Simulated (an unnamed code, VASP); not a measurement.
# Mn3Si: VASP beside the unnamed code

Aim: how closely do two programs agree when they are given the same cell, functional and k mesh? The cell comes out of the VASP series on this material, whose earlier steps may have relaxed, scaled or displaced it; both programs get it as it stands.

Program: the unnamed code. Level of theory: plane waves, with VASP 6.6.1 beside it; relaxation of cell and atoms at PBEsol and relaxation of cell and atoms at PBEsol with D3(BJ). Results are calculated unless marked as measured.

### 1. Set-up

The structure is cubic, space group Fm-3m (No. 225). The conventional cell has a = 5.565 Å, b = 5.565 Å, c = 5.565 Å, α = 90.00°, β = 90.00°, γ = 90.00°. Nearest to Mn lie 4 Si at 2.41 Å and 4 Mn at 2.41 Å. Nearest to Mn lie 8 Mn at 2.41 Å and 6 Si at 2.78 Å. Nearest to Si lie 14 Mn at 2.41 to 2.78 Å. Farther neighbours are not listed.

### 2. The unnamed code: relaxation of cell and atoms, PBEsol

The unnamed code runs on its default PAW (the set named soft_2) files.

The relaxed volume is the usual yardstick between codes: its relative difference is about their pressure difference at one cell divided by the bulk modulus.

File input.yaml:

```yaml
crystal:
  lattice:
    - [0.0, 2.7826019526, 2.7826019526]
    - [2.7826019526, 0.0, 2.7826019526]
    - [2.7826019526, 2.7826019526, 0.0]
  atoms:
    - { symbol: Mn, position: [0.75, 0.75, 0.75], spin: 4.0 }
    - { symbol: Mn, position: [0.25, 0.25, 0.25], spin: -4.0 }
    - { symbol: Mn, position: [0.5, 0.5, 0.5], spin: 4.0 }
    - { symbol: Si, position: [0.0, 0.0, 0.0] }
hamiltonian:
  xc: pbesol
  pseudopotentials: { kind: paw }
magnetization:
  spin_polarized: true
kpoints:
  mp_grid: { grid: [12, 12, 12] }
scf:
  occupations: { method: methfessel_paxton, width: 0.15 }
relax:
  f_tol: 0.01
  max_steps: 60
  cell: { stress_tol: 0.05 }
output:
  forces: true
  stress: true
```

Launch:

```console
dft run input.yaml --threads 4 --pin off --max-ram 9216MiB --backend cpu --events-out ev --progress --plain --runs-dir out
```

Numbers of over 12 decimals in the logs are rounded to 6 here.

Output:

```text
Engine: dft, aarch64-unknown-linux-gnu
Pseudopotentials: kind: paw
Pseudopotential: Mn, paw, valence charge 15, recommended cutoff 420 eV (normal), Mn.paw
Pseudopotential: Si, paw, valence charge 4, recommended cutoff 420 eV (normal), Si.paw
Functional definition: PBEsol
  exchange = pbesol_x
  correlation = pbesol_c
Crystal: 4 atoms, lattice volume = 43.091 Å³
Basis set: ecut = 420 eV, 869 PW (Γ), exchange–correlation on 54×54×54 points (8 copies of the dense FFT grid, shifted against one another)
Bands: 37, of which v1, the nominal top of the filled ones, is band 25 counted from 1 (24 counted from 0)
Symmetry: 24 space group operations
Space group: F-43m (ITA 216), of the structure as read, at distance tolerance 3.5e-5 Å
Magnetic group: BNS 216.74 (UNI 1576), of the structure as read, at distance tolerance 3.5e-5 Å
k-points: 72 of 1728 (time reversal used)
Non-local potential: Mn, projectors of the file, l = 0: 3, l = 1: 2, l = 2: 3, l = 3: 1
Non-local potential: Si, projectors of the file, l = 0: 2, l = 1: 2, l = 2: 2
PAW form: soft (Blöchl's): semilocal exchange-correlation on the pseudo side does not see the compensation charge
PAW frozen core: Mn, regenerated for the run's functional, and the local potential with it (the file was generated under x = pbe(κ = 0.804, μ = 0.219515), c = pbe(β = 0.066725))
PAW frozen core: Si, regenerated for the run's functional, and the local potential with it (the file was generated under x = pbe(κ = 0.804, μ = 0.219515), c = pbe(β = 0.066725))
PAW one-centre angular grid: Mn, 590 points (default); XC on 64 Gauss nodes
PAW one-centre angular grid: Si, 110 points (default); XC on 64 Gauss nodes
Initial density: superposition of atomic densities (chi_scale 0.1, normalization cell)
Starting moments: Σ|m| = 12 μB on 3 of 4 sites
Initial wavefunctions: pseudopotential atomic-orbital guess
Functional: x = pbesol(κ = 0.804, μ = 0.123457), c = pbesol(β = 0.046)
SCF iter   1: F=—  HF=-12223.475319 eV  |F-HF|=—  |Δ(HF+E_count)|=         —  Δρ=1.04e-1 (↑1.04e-1 ↓1.01e-1)  dr2=3.90e0  dr2_m=3.00e0  M=3.071 μB ∫|m|=9.028 μB  β_m=0.30  ethr=3.10e-3  ⟨swp⟩=5.2  Hψ=19504  notcnv=0  defer=6
Mixer restart at iter 1: flushing history
preconditioner: auto → Kerker (q_TF=auto, 2.787 Å⁻¹)  [metal: Δε(μ)=0.004 eV  Ē_g=9.150 eV  σ=0.150 eV  W_gap=0.02  n_scr=14 (ndim 8)  ℏωp=28.3 eV  f_vac=0.000  D(μ)=4.91/eV (n_scr^D=64)]
spin=Collinear: Kerker preconditioning applied to the charge; magnetization (m = ρ↑ − ρ↓) channel mixes plain (no charge-response kernel on spin).
SCF iter   2: F=—  HF=-12223.183617 eV  |F-HF|=—  |Δ(HF+E_count)|=   2.92e-1  Δρ=6.56e-2 (↑6.41e-2 ↓6.56e-2)  dr2=5.16e-1  dr2_m=1.52e0  M=3.019 μB ∫|m|=8.868 μB  β_m=0.49  ethr=3.10e-3  ⟨swp⟩=3.1  Hψ=9605  notcnv=0  defer=747
SCF iter   3: F=—  HF=-12226.439277 eV  |F-HF|=—  |Δ(HF+E_count)|=    3.26e0  Δρ=5.08e-2 (↑4.74e-2 ↓5.08e-2)  dr2=1.63e-1  dr2_m=9.26e-1  M=2.794 μB ∫|m|=7.906 μB  β_m=0.75  ethr=1.05e-3  ⟨swp⟩=2.3  Hψ=7186  notcnv=0  defer=747
SCF iter   4: F=—  HF=-12229.988262 eV  |F-HF|=—  |Δ(HF+E_count)|=         —  Δρ=1.45e-1 (↑1.45e-1 ↓1.25e-1)  dr2=2.82e-1  dr2_m=7.15e0  M=1.394 μB ∫|m|=3.820 μB  β_m=0.75  ethr=3.32e-4  ⟨swp⟩=2.1  Hψ=9028  notcnv=0  defer=763
Mixer restart at iter 4: flushing history
SCF iter   5: F=—  HF=-12229.424856 eV  |F-HF|=—  |Δ(HF+E_count)|=   5.63e-1  Δρ=6.65e-2 (↑5.71e-2 ↓6.65e-2)  dr2=1.54e-1  dr2_m=1.47e0  M=1.241 μB ∫|m|=3.440 μB  β_m=0.87  ethr=3.32e-4  ⟨swp⟩=2.8  Hψ=10504  notcnv=0  defer=778
SCF iter   6: F=—  HF=-12229.590646 eV  |F-HF|=—  |Δ(HF+E_count)|=   1.66e-1  Δρ=4.94e-2 (↑4.94e-2 ↓2.44e-2)  dr2=9.60e-1  dr2_m=2.84e-1  M=1.141 μB ∫|m|=2.977 μB  β_m=0.70  ethr=3.14e-4  ⟨swp⟩=3.0  Hψ=11514  notcnv=0  defer=784
SCF iter   7: F=—  HF=-12229.280133 eV  |F-HF|=—  |Δ(HF+E_count)|=   3.11e-1  Δρ=9.42e-3 (↑9.42e-3 ↓8.69e-3)  dr2=8.07e-3  dr2_m=2.87e-2  M=1.127 μB ∫|m|=3.399 μB  β_m=0.85  ethr=3.14e-4  ⟨swp⟩=3.0  Hψ=10922  notcnv=0  defer=788
SCF iter   8: F=—  HF=-12229.283649 eV  |F-HF|=—  |Δ(HF+E_count)|=   3.52e-3  Δρ=5.38e-3 (↑2.79e-3 ↓5.38e-3)  dr2=1.32e-2  dr2_m=2.53e-3  M=1.108 μB ∫|m|=3.460 μB  β_m=0.71  ethr=1.65e-5  ⟨swp⟩=2.0  Hψ=10536  notcnv=0  defer=794
[...]
iteration 12: the input's own smearing fills from here on; a Gaussian of 0.15 eV has filled iterations ahead of it
[...]
SCF iter  20: F=-12229.255961 eV  HF=-12229.255961 eV  |F-HF|=6.81e-8  |Δ(HF+E_count)|=   2.37e-8  S|Δr|=    0.00e0  Δρ=1.01e-5 (↑1.01e-5 ↓5.12e-6)  dr2=7.65e-8  dr2_m=6.87e-9  M=1.059 μB ∫|m|=3.585 μB  ethr=2.04e-10  ⟨swp⟩=3.1  Hψ=17373  notcnv=0
SCF 1 converged in 20 iterations: F = -12229.255961 eV  dr2 = 7.65e-8
  greatest PAW one-centre occupation: 1.001 electrons in one spin orbital (limit 2), on the Mn atom at site 2 (counted from 0), in its partial waves of l = 1
relax step   1: F+E_penalty+E_count = -12229.25596052 eV  Δ(F+E_penalty+E_count) = +0.000e0 eV  max|allowed force component| = 7.402e-17 eV/Å  Δτ_max = 0.0000 Å  P = -0.031 GPa  Ω = 43.091 Å³  (20 SCF iters, dr2 threshold 1.00e-7 eV, accepted)
Initial density: handed on by an earlier stage of this run
Starting moments: Σ|m| = 12 μB on 3 of 4 sites; this step starts from the density that it was given
Initial wavefunctions: pseudopotential atomic-orbital guess (no wavefunctions were taken with the density)
iter 1 solved again at ethr=2.26e-7 eV; its pass at ethr=3.10e-3 eV (dr2=1.11e-4 eV) is discarded
SCF iter   1: F=—  HF=-12229.255958 eV  |F-HF|=—  |Δ(HF+E_count)|=         —  Δρ=1.06e-5 (↑1.06e-5 ↓5.16e-6)  dr2=8.34e-8  dr2_m=7.34e-9  M=1.059 μB ∫|m|=3.585 μB  β_m=0.30  ethr=2.26e-7  ⟨swp⟩=3.1  Hψ=33278  notcnv=0
eigensolver tolerance schedule: the retry pair's looser diagonalisation over-reported the residual by 1325.66 of it (diagonalisation noise at 0.11 of the residual, at the tolerance the schedule requests for it); recorded, not acted on — ethr = c·dr2/N_el stays at c = 1.0e-1
preconditioner: auto → Kerker (q_TF=auto, 2.787 Å⁻¹)  [metal: Δε(μ)=0.013 eV  Ē_g=8.257 eV  σ=0.150 eV  W_gap=0.07  n_scr=14 (ndim 8)  ℏωp=28.3 eV  f_vac=0.000  D(μ)=3.96/eV (n_scr^D=58)]
spin=Collinear: Kerker preconditioning applied to the charge; magnetization (m = ρ↑ − ρ↓) channel mixes plain (no charge-response kernel on spin).
SCF iter   2: F=—  HF=-12229.255961 eV  |F-HF|=—  |Δ(HF+E_count)|=   2.78e-6  S|Δr|=    0.00e0  Δρ=1.33e-5 (↑1.33e-5 ↓8.55e-6)  dr2=2.16e-7  dr2_m=2.97e-9  M=1.059 μB ∫|m|=3.585 μB  β_m=0.30  ethr=1.70e-10  ⟨swp⟩=2.3  Hψ=8567  notcnv=0
SCF iter   3: F=—  HF=-12229.255961 eV  |F-HF|=—  |Δ(HF+E_count)|=   1.00e-8  S|Δr|=    0.00e0  Δρ=3.23e-6 (↑3.23e-6 ↓1.81e-6)  dr2=2.22e-9  dr2_m=1.80e-9  M=1.059 μB ∫|m|=3.585 μB  β_m=0.51  ethr=1.70e-10  ⟨swp⟩=1.0  Hψ=5330  notcnv=0
SCF iter   4: F=—  HF=-12229.255961 eV  |F-HF|=—  |Δ(HF+E_count)|=   1.42e-9  S|Δr|=    0.00e0  Δρ=1.66e-6 (↑1.66e-6 ↓7.50e-7)  dr2=1.36e-9  dr2_m=2.82e-10  M=1.059 μB ∫|m|=3.585 μB  β_m=0.50  ethr=4.54e-12  ⟨swp⟩=1.8  Hψ=6603  notcnv=0
SCF iter   5: F=—  HF=-12229.255961 eV  |F-HF|=—  |Δ(HF+E_count)|=  4.98e-10  S|Δr|=    0.00e0  Δρ=3.09e-6 (↑3.09e-6 ↓1.90e-6)  dr2=1.16e-8  dr2_m=2.56e-10  M=1.059 μB ∫|m|=3.585 μB  β_m=0.34  ethr=2.78e-12  ⟨swp⟩=2.4  Hψ=7475  notcnv=0  recentre
SCF iter   6: F=—  HF=-12229.255961 eV  |F-HF|=—  |Δ(HF+E_count)|=  5.20e-10  S|Δr|=    0.00e0  Δρ=8.51e-7 (↑8.51e-7 ↓6.13e-7)  dr2=3.61e-10  dr2_m=1.36e-10  M=1.059 μB ∫|m|=3.585 μB  β_m=0.48  ethr=2.78e-12  ⟨swp⟩=2.0  Hψ=5873  notcnv=0
SCF iter   7: F=—  HF=-12229.255961 eV  |F-HF|=—  |Δ(HF+E_count)|=  6.91e-11  S|Δr|=    0.00e0  Δρ=6.33e-7 (↑6.33e-7 ↓1.60e-7)  dr2=1.23e-10  dr2_m=5.23e-11  M=1.059 μB ∫|m|=3.585 μB  β_m=0.74  ethr=1.00e-12  ⟨swp⟩=1.0  Hψ=5328  notcnv=0
SCF iter   8: F=-12229.255961 eV  HF=-12229.255961 eV  |F-HF|=1.82e-11  |Δ(HF+E_count)|=  3.64e-12  S|Δr|=    0.00e0  Δρ=1.94e-7 (↑1.24e-7 ↓1.94e-7)  dr2=2.42e-11  dr2_m=5.87e-12  M=1.059 μB ∫|m|=3.585 μB  ethr=1.00e-12  ⟨swp⟩=3.0  Hψ=17690  notcnv=0
the starting moments were not kept: 1 of 3 ended reversed and 2 kept their direction, counting a site from 0.1 of the cell's largest site moment. The largest reversed, site 0 (counted from 0, in the order of the report's site_moments_mub), started with +4.0 μB and closes at -5.9e-1 μB in its sphere.
SCF 2 converged in 8 iterations: F = -12229.255961 eV  dr2 = 2.42e-11
relax step   2: F+E_penalty+E_count = -12229.25596058 eV  Δ(F+E_penalty+E_count) = -6.745e-8 eV  max|allowed force component| = 8.095e-17 eV/Å  Δτ_max = 0.0000 Å  P = -0.031 GPa  Ω = 43.091 Å³  stress off target by 3.14e-2 GPa  SCF on the basis re-selected at this cell (its energy is not comparable with the rows above)  (8 SCF iters)
basis re-selected at this cell: Δ(F+E_penalty+E_count) = -6.745e-8 eV, ΔP = -0.000 GPa vs the last step (what re-selecting the basis moved, of the pressure what is left beyond the Pulay correction that the steps carried, after the strain that the cell walked since its last selection, with what the two solves' SCF thresholds leave and, on support functions, any second-order correction that the steps lacked; it is no m [...]
SCF converged after 8 iterations
Stability not checked: this state was not tested for a lower state beside it, because cold or Methfessel-Paxton smearing, or corrected tetrahedra, fill the levels in a way that the test cannot read (fill_not_monotonic; see scf.lower_state_search)
Magnetization: 1.0590 μB (25.0295 up, 23.9705 down)
Absolute magnetization: 3.5854 μB (∫|ρ↑−ρ↓|, with the PAW one-centre terms)
Spin contamination: 1.0035 ħ² per cell (⟨S²⟩ above its minimum at these occupations)
Per-site moments (μB) at R_I (Å): [(-0.589303, 0.994044), (-0.589303, 0.994044), (2.161399, 0.994044), (0.029692, 0.994044)]
Free energy (F): -12229.255961 eV
Harris-Foulkes:  -12229.255961 eV  (|F-HF|=1.82e-11)
Internal energy: -12229.255429 eV  (E = F + TS)
E sigma→0 (E₀):  -12229.255828 eV
Entropy (-TS):   -0.000532 eV (-0.133 meV/atom)
Fermi energy:    18.774309 eV
--- Per-component energies (eV) ---
  E_band       = -486.383758
  E_kinetic    = 976.467233
  E_local      = -5491.353830  (includes V_loc(G=0)·N_el)
  E_nonlocal   = 744.803088
  E_hartree    = 2333.204138
  E_xc         = -403.196990
  E_vxc        = -495.269639  (∫ρ·V_xc dr)
  E_paw        = -4304.708689  (= ΣΔE_a)
  E_vpaw       = -887.438838  (= ΣTr[D̂ρ^β])
  E_aug_tail   = -0.000021  (compensation charges beyond the density's cutoff)
  E_ewald      = -6085.010868
  E_core_change = 0.540512  (= ΣΔE_core)
  E_smearing   = -0.000532  (= −TS)
  E_closure    = -0.000000  (closes the sum)
  Σ components = -12229.255961   (vs F -12229.255961, Δ=0.00e0)
--- Forces (eV/Å), atoms counted from 1 ---
  atom   1  Mn    -0.00000000     0.00000000     0.00000000
  atom   2  Mn     0.00000000    -0.00000000    -0.00000000
  atom   3  Mn     0.00000000    -0.00000000     0.00000000
  atom   4  Si    -0.00000000     0.00000000    -0.00000000
  max |Σ_I F_I| component: 9.25e-18 eV/Å
--- Stress (GPa, compression-positive) ---
       -0.031385       0.000000       0.000000
        0.000000      -0.031385      -0.000000
        0.000000      -0.000000      -0.031385
  P = ⅓ Tr σ = -0.0314 GPa (-0.314 kbar)
--- Relaxed structure (1 steps of the walk, 1 accepted, 1 SCFs on fresh bases) ---
  F+E_penalty+E_count = -12229.25596058 eV   max|allowed force component| = 8.095e-17 eV/Å   (the final SCF, on the basis selected at the relaxed cell)
  cell:  # Å, volume = 43.0907 Å³
    - [0.0, 2.7826019526, 2.7826019526]
    - [2.7826019526, 0.0, 2.7826019526]
    - [2.7826019526, 2.7826019526, 0.0]
  atoms:
    - { symbol: Mn, position: [0.750000, 0.750000, 0.750000] }
    - { symbol: Mn, position: [0.250000, 0.250000, 0.250000] }
    - { symbol: Mn, position: [0.500000, 0.500000, 0.500000] }
    - { symbol: Si, position: [0.0, 0.0, 0.0] }
```

Elapsed: 22 s, on 4 threads of Arm Neoverse V1, shared host; peak memory 0.56 GiB; 79 s of CPU time.

(Part 1 of 3 ends here.)

[Lines on the potential files, build, host, timing and source positions are cut from VASP's logs without a mark.]

[Logs are printed without paths, hosts, clocks, repeated set-up lines and the standing remarks that a program may print on its own settings, such as how far it seeks lower states.]

[Hosts, paths, dates, database ids (printed as entryN), source tags and the programs' standing remarks are cut or masked in the printed files.]
